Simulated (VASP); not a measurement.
# TiSi2 (Zhiqinite): convergence with the speed settings

Aim: find what the speed settings change for TiSi2 (Zhiqinite), and what they cost. The series runs use PBEsol. The speed settings tried: KPAR = 1, NCORE = 1; KPAR = 1, NCORE = 2; KPAR = 1, NCORE = 8; KPAR = 2, NCORE = 1; KPAR = 2, NCORE = 4; KPAR = 8, NCORE = 1; LREAL = Auto; NSIM = 1; NSIM = 8; ALGO = Fast; ISYM = 0; PREC = Normal; LPLANE = .FALSE.. The start is a cell from a database of measured crystal structures.

Calculated with VASP 6.6.1; PBEsol; plane waves and PAW (Ti_sv, Si).

This is a report of a sequence of runs, with most program output left out.

The database entry behind the starting cell is an old determination (1939), so it need not match the best structure at ambient conditions.

### 1. Set-up

The structure is orthorhombic, space group Fddd (No. 70). The conventional cell has a = 4.773 Å, b = 8.236 Å, c = 8.523 Å, α = 90.00°, β = 90.00°, γ = 90.00°. Nearest to Ti lie 10 Si at 2.54 to 2.75 Å. Nearest to Si lie 5 Ti at 2.54 to 2.75 Å and 5 Si at 2.54 to 2.75 Å. Farther neighbours are not listed.

### 2. Speed settings: KPAR = 1, NCORE = 1

KPAR splits the ranks over k-points and NCORE shares a band among ranks; these and NSIM or LPLANE change the time, not the physics, while LREAL, PREC, ALGO and ISYM can move both. PBEsol restores the gradient expansion of exchange and is tuned for the cells of solids.

INCAR

```
SYSTEM = TiSi2
PREC = Accurate
ENCUT = 400
EDIFF = 1E-06
NELM = 100
ISMEAR = -1
SIGMA = 0.05
LREAL = .FALSE.
ALGO = Normal
GGA = PS
NBANDS = 26
LASPH = .TRUE.
LORBIT = 11
LWAVE = .FALSE.
LCHARG = .FALSE.
KPAR = 1
NCORE = 1
ISIF = 2
```

POSCAR

```
TiSi2
1.0
    0.0000000000      4.1180000000      4.2615000000
    2.3865000000      0.0000000000      4.2615000000
    2.3865000000      4.1180000000      0.0000000000
Ti Si
2 4
Direct
    0.7500000000      0.7500000000      0.7500000000
    0.5000000000      0.5000000000      0.5000000000
    0.0830000000      0.4170000000      0.0830000000
    0.4170000000      0.0830000000      0.4170000000
    0.1670000000      0.8330000000      0.1670000000
    0.8330000000      0.1670000000      0.8330000000
```

KPOINTS

```
Automatic mesh
0
Gamma
6 6 6
0 0 0
```

The projector-augmented-wave data sets are Ti_sv and Si (PBE family, release 64).

On the command line:

```console
> mpirun -np 8 vasp_std
```

The job ended after 8.2 s (8 MPI ranks of Intel Xeon 6975P-C (Granite Rapids), shared host; peak memory 1 GiB; 60 s of CPU time).

The k-mesh is coarse for a metal. The PAW data sets were made with PBE, which is usual practice but a small mismatch for other functionals.

This step gave:

```yaml
scf_cycles: 14
electrons: 40
bands: 32
irreducible_k_points: 46
symmetry_operations: 8
free_energy_toten: -43.69 eV
energy_at_zero_smearing: -43.69 eV
fermi_energy: 10.20 eV
pressure: -1.854 GPa
metallic: yes
```

The series starts at -7.2809 eV an atom and -1.85 GPa, after 14 cycles in 8.2 s.

### 3. Speed settings: KPAR = 1, NCORE = 2

INCAR: that of step 2 with these lines changed.

```diff
@@ -16,3 +16,3 @@
 KPAR = 1
-NCORE = 1
+NCORE = 2
 ISIF = 2
```

POSCAR is that of step 2.

KPOINTS is that of step 2.

On the command line:

```console
> mpirun -np 8 vasp_std
```

Run time: 6.8 s. Hardware: 8 MPI ranks; peak memory 0.96 GiB; 49 s of CPU time.

Against the first of the series the energy stays within 0.01 meV an atom and the pressure within 0.01 GPa, after 14 cycles in 6.8 s.

### 4. Speed settings: KPAR = 1, NCORE = 8

INCAR: that of step 3 with these lines changed.

```diff
@@ -16,3 +16,3 @@
 KPAR = 1
-NCORE = 2
+NCORE = 8
 ISIF = 2
```

POSCAR is that of step 3.

KPOINTS is that of step 3.

On the command line:

```console
> mpirun -np 8 vasp_std
```

Wall time 7 s (8 MPI ranks); peak memory 0.91 GiB; 51 s of CPU time.

Against the first of the series the energy stays within 0.01 meV an atom; the pressure moves by -0.02 GPa, after 14 cycles in 7 s.

### 5. Speed settings: KPAR = 2, NCORE = 1

INCAR: that of step 4 with these lines changed.

```diff
@@ -15,4 +15,4 @@
 LCHARG = .FALSE.
-KPAR = 1
-NCORE = 8
+KPAR = 2
+NCORE = 1
 ISIF = 2
```

POSCAR is that of step 4.

KPOINTS is that of step 4.

On the command line:

```console
> mpirun -np 8 vasp_std
```

It took 6.8 s on 8 MPI ranks; peak memory 1.2 GiB.

Against the first of the series the energy stays within 0.01 meV an atom and the pressure within 0.01 GPa, after 14 cycles in 6.8 s.

### 6. Speed settings: KPAR = 2, NCORE = 4

INCAR: that of step 5 with these lines changed.

```diff
@@ -16,3 +16,3 @@
 KPAR = 2
-NCORE = 1
+NCORE = 4
 ISIF = 2
```

POSCAR is that of step 5.

KPOINTS is that of step 5.

On the command line:

```console
> mpirun -np 8 vasp_std
```

The job ended after 6.2 s (8 MPI ranks; peak memory 1.1 GiB).

Against the first of the series the energy stays within 0.01 meV an atom; the pressure moves by -0.02 GPa, after 14 cycles in 6.2 s.

### 7. Speed settings: KPAR = 8, NCORE = 1

INCAR: that of step 6 with these lines changed.

```diff
@@ -15,4 +15,4 @@
 LCHARG = .FALSE.
-KPAR = 2
-NCORE = 4
+KPAR = 8
+NCORE = 1
 ISIF = 2
```

POSCAR is that of step 6.

KPOINTS is that of step 6.

On the command line:

```console
> mpirun -np 8 vasp_std
```

The job ended after 7.8 s (8 MPI ranks; peak memory 1.8 GiB).

Against the first of the series the energy stays within 0.01 meV an atom; the pressure moves by -0.02 GPa, after 14 cycles in 7.8 s.

### 8. Speed settings: LREAL = Auto

INCAR: that of step 7 with these lines changed.

```diff
@@ -7,3 +7,3 @@
 SIGMA = 0.05
-LREAL = .FALSE.
+LREAL = Auto
 ALGO = Normal
@@ -16,3 +16,2 @@
 KPAR = 8
-NCORE = 1
 ISIF = 2
```

POSCAR is that of step 7.

KPOINTS is that of step 7.

On the command line:

```console
> mpirun -np 8 vasp_std
```

The job ended after 13 s (8 MPI ranks; peak memory 1.8 GiB).

Against the first of the series the energy moves by -0.23 meV an atom and the pressure by -0.01 GPa, after 14 cycles in 13 s.

### 9. Speed settings: NSIM = 1

INCAR: that of step 8 with these lines changed.

```diff
@@ -7,3 +7,3 @@
 SIGMA = 0.05
-LREAL = Auto
+LREAL = .FALSE.
 ALGO = Normal
@@ -17 +17,2 @@
 ISIF = 2
+NSIM = 1
```

POSCAR is that of step 8.

KPOINTS is that of step 8.

On the command line:

```console
> mpirun -np 8 vasp_std
```

Run time: 6.8 s. Hardware: 8 MPI ranks; peak memory 1.8 GiB.

Against the first of the series the energy stays within 0.01 meV an atom; the pressure moves by -0.01 GPa, after 14 cycles in 6.8 s.

### 10. Speed settings: NSIM = 8

INCAR: that of step 9 with these lines changed.

```diff
@@ -17,2 +17,2 @@
 ISIF = 2
-NSIM = 1
+NSIM = 8
```

POSCAR is that of step 9.

KPOINTS is that of step 9.

On the command line:

```console
> mpirun -np 8 vasp_std
```

Wall time 9.8 s (8 MPI ranks); peak memory 1.9 GiB.

Against the first of the series the energy stays within 0.01 meV an atom; the pressure moves by -0.03 GPa, after 15 cycles in 9.8 s.

### 11. Speed settings: ALGO = Fast

INCAR: that of step 10 with these lines changed.

```diff
@@ -8,3 +8,3 @@
 LREAL = .FALSE.
-ALGO = Normal
+ALGO = Fast
 GGA = PS
@@ -17,2 +17 @@
 ISIF = 2
-NSIM = 8
```

POSCAR is that of step 10.

KPOINTS is that of step 10.

On the command line:

```console
> mpirun -np 8 vasp_std
```

Run time: 24 s. Hardware: 8 MPI ranks; peak memory 2 GiB; 3 min of CPU time.

Against the first of the series the energy stays within 0.01 meV an atom; the pressure moves by -0.03 GPa, after 42 cycles in 24 s.

### 12. Speed settings: ISYM = 0

INCAR: that of step 11 with these lines changed.

```diff
@@ -8,3 +8,3 @@
 LREAL = .FALSE.
-ALGO = Fast
+ALGO = Normal
 GGA = PS
@@ -17 +17,2 @@
 ISIF = 2
+ISYM = 0
```

POSCAR is that of step 11.

KPOINTS is that of step 11.

On the command line:

```console
> mpirun -np 8 vasp_std
```

It took 17 s on 8 MPI ranks; peak memory 2.3 GiB.

Against the first of the series the energy stays within 0.01 meV an atom; the pressure moves by -0.03 GPa, after 15 cycles in 17 s.

### 13. Speed settings: PREC = Normal

INCAR: that of step 12 with these lines changed.

```diff
@@ -1,3 +1,3 @@
 SYSTEM = TiSi2
-PREC = Accurate
+PREC = Normal
 ENCUT = 400
@@ -17,2 +17 @@
 ISIF = 2
-ISYM = 0
```

POSCAR is that of step 12.

KPOINTS is that of step 12.

On the command line:

```console
> mpirun -np 8 vasp_std
```

Elapsed: 5 s, on 8 MPI ranks; peak memory 1.4 GiB.

Against the first of the series the energy moves by -0.01 meV an atom and the pressure by -0.02 GPa, after 14 cycles in 5 s.

### 14. Speed settings: LPLANE off

INCAR: that of step 13 with these lines changed.

```diff
@@ -1,3 +1,3 @@
 SYSTEM = TiSi2
-PREC = Normal
+PREC = Accurate
 ENCUT = 400
@@ -17 +17,2 @@
 ISIF = 2
+LPLANE = .FALSE.
```

POSCAR is that of step 13.

KPOINTS is that of step 13.

On the command line:

```console
> mpirun -np 8 vasp_std
```

The job ended after 8.4 s (8 MPI ranks; peak memory 1.8 GiB; 62 s of CPU time).

Against the first of the series the energy stays within 0.01 meV an atom; the pressure moves by -0.02 GPa, after 14 cycles in 8.4 s.

### 15. The speed settings series as a table

This step: convergence of PBEsol results with the speed; plane waves and PAW (VASP 6.6.1).

This step runs nothing: it gathers the runs above.

Differences are taken from the run with PREC = Normal. Results of the series, by row:

```csv
setting,status,energy less the reference (meV/atom),pressure (GPa),largest force difference (meV/Å),SCF cycles,wall time (s)
"KPAR = 1, NCORE = 1",converged,0.00727,-1.854,0.049,14,8.2
"KPAR = 1, NCORE = 2",converged,0.007252,-1.857,0.052,14,6.8
"KPAR = 1, NCORE = 8",converged,0.007282,-1.869,0.008,14,7
"KPAR = 2, NCORE = 1",converged,0.007252,-1.857,0.052,14,6.8
"KPAR = 2, NCORE = 4",converged,0.007282,-1.869,0.008,14,6.2
"KPAR = 8, NCORE = 1",converged,0.007282,-1.869,0.008,14,7.8
LREAL = Auto,converged,-0.2228,-1.867,0.121,14,12.6
NSIM = 1,converged,0.007275,-1.869,0.056,14,6.8
NSIM = 8,converged,0.00729,-1.887,0.049,15,9.8
ALGO = Fast,converged,0.008572,-1.881,0.248,42,24
ISYM = 0,converged,0.007182,-1.886,0.045,15,16.8
PREC = Normal,converged,0,-1.869,0,14,5
LPLANE = .FALSE.,converged,0.007282,-1.869,0.008,14,8.4
```

### 16. What came out

| Property | Result |
| --- | --- |
| fastest of the speed settings | PREC = Normal (5 s) |
| slowest of the speed settings | ALGO = Fast (24 s) |
| spread of the pressure over the speed settings | 0.0330 GPa |
| spread of the energy over the speed settings | 0.231 meV/atom |

**Reading.** Among the speed settings, LREAL = Auto moves the energy most against PREC = Normal (-0.2 meV an atom, 0.1 meV/Å in forces), and NSIM = 8 the pressure (-0.02 GPa). No setting beats the 5 s of PREC = Normal by a fifth or more; the slowest converged run is ALGO = Fast, at 24 s. On a shared host such times are rough.

[Lines on the potential files, build, host, timing and source positions are cut from VASP's logs without a mark.]

[Logs are printed without paths, hosts, clocks, repeated set-up lines and the standing remarks that a program may print on its own settings, such as how far it seeks lower states.]

[Hosts, paths, dates, database ids (printed as entryN), source tags and the programs' standing remarks are cut or masked in the printed files.]

[A measured line is paired with the nearest computed mode of its activity, which favours agreement.]

[In band tables of VASP the shares of atoms and orbitals are scaled to a sum of 1 inside the atoms' spheres.]
